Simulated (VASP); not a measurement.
A run of VASP 6.6.1 is set up as follows.

File INCAR:

```
  PREC = Accurate
  ENCUT = 520
  EDIFF = 1E-7
  ISMEAR = -1
  SIGMA = 0.08
  LREAL = False
  LASPH = True
  NELM = 100
  ALGO = Normal
  ISIF = 2
  LWAVE = False
  LCHARG = False
  GGA = PS
  NBANDS = 26
```

File KPOINTS:

```
regular mesh
0
Gamma
  10 10 10
```

POSCAR

```
Sn2Ir
1.0
    0.0000000000      3.1741943475      3.1741943475
    3.1741943475      0.0000000000      3.1741943475
    3.1741943475      3.1741943475      0.0000000000
Sn Ir
2 1
Direct
    0.2500000000      0.2500000000      0.2500000000
    0.7500000000      0.7500000000      0.7500000000
    0.0000000000      0.0000000000      0.0000000000
```

Potentials or basis: VASP PAW PBE potentials, release 64 (Sn_d, Ir).

Launch:

```console
$ cat potpaw_PBE.64/Sn_d/POTCAR potpaw_PBE.64/Ir/POTCAR > POTCAR
$ mpirun -np 1 vasp_std > vasp.out
```

Q: Predict the band gap on the k mesh.

A: None (metal or under the smearing width).

Q: Predict the pressure.

A: 0.0 GPa.

Caveat: the PAW data sets were made with another functional, which shifts forces and pressure a little. The run has no spin-orbit coupling, so splittings on Ir are missing.

The PBEsol single point behind this (3 atoms in its input) took 61 s of wall time on one MPI rank of Intel Xeon Platinum 8259CL (Skylake/Cascade Lake). The host was shared with other jobs, which can slow a run.
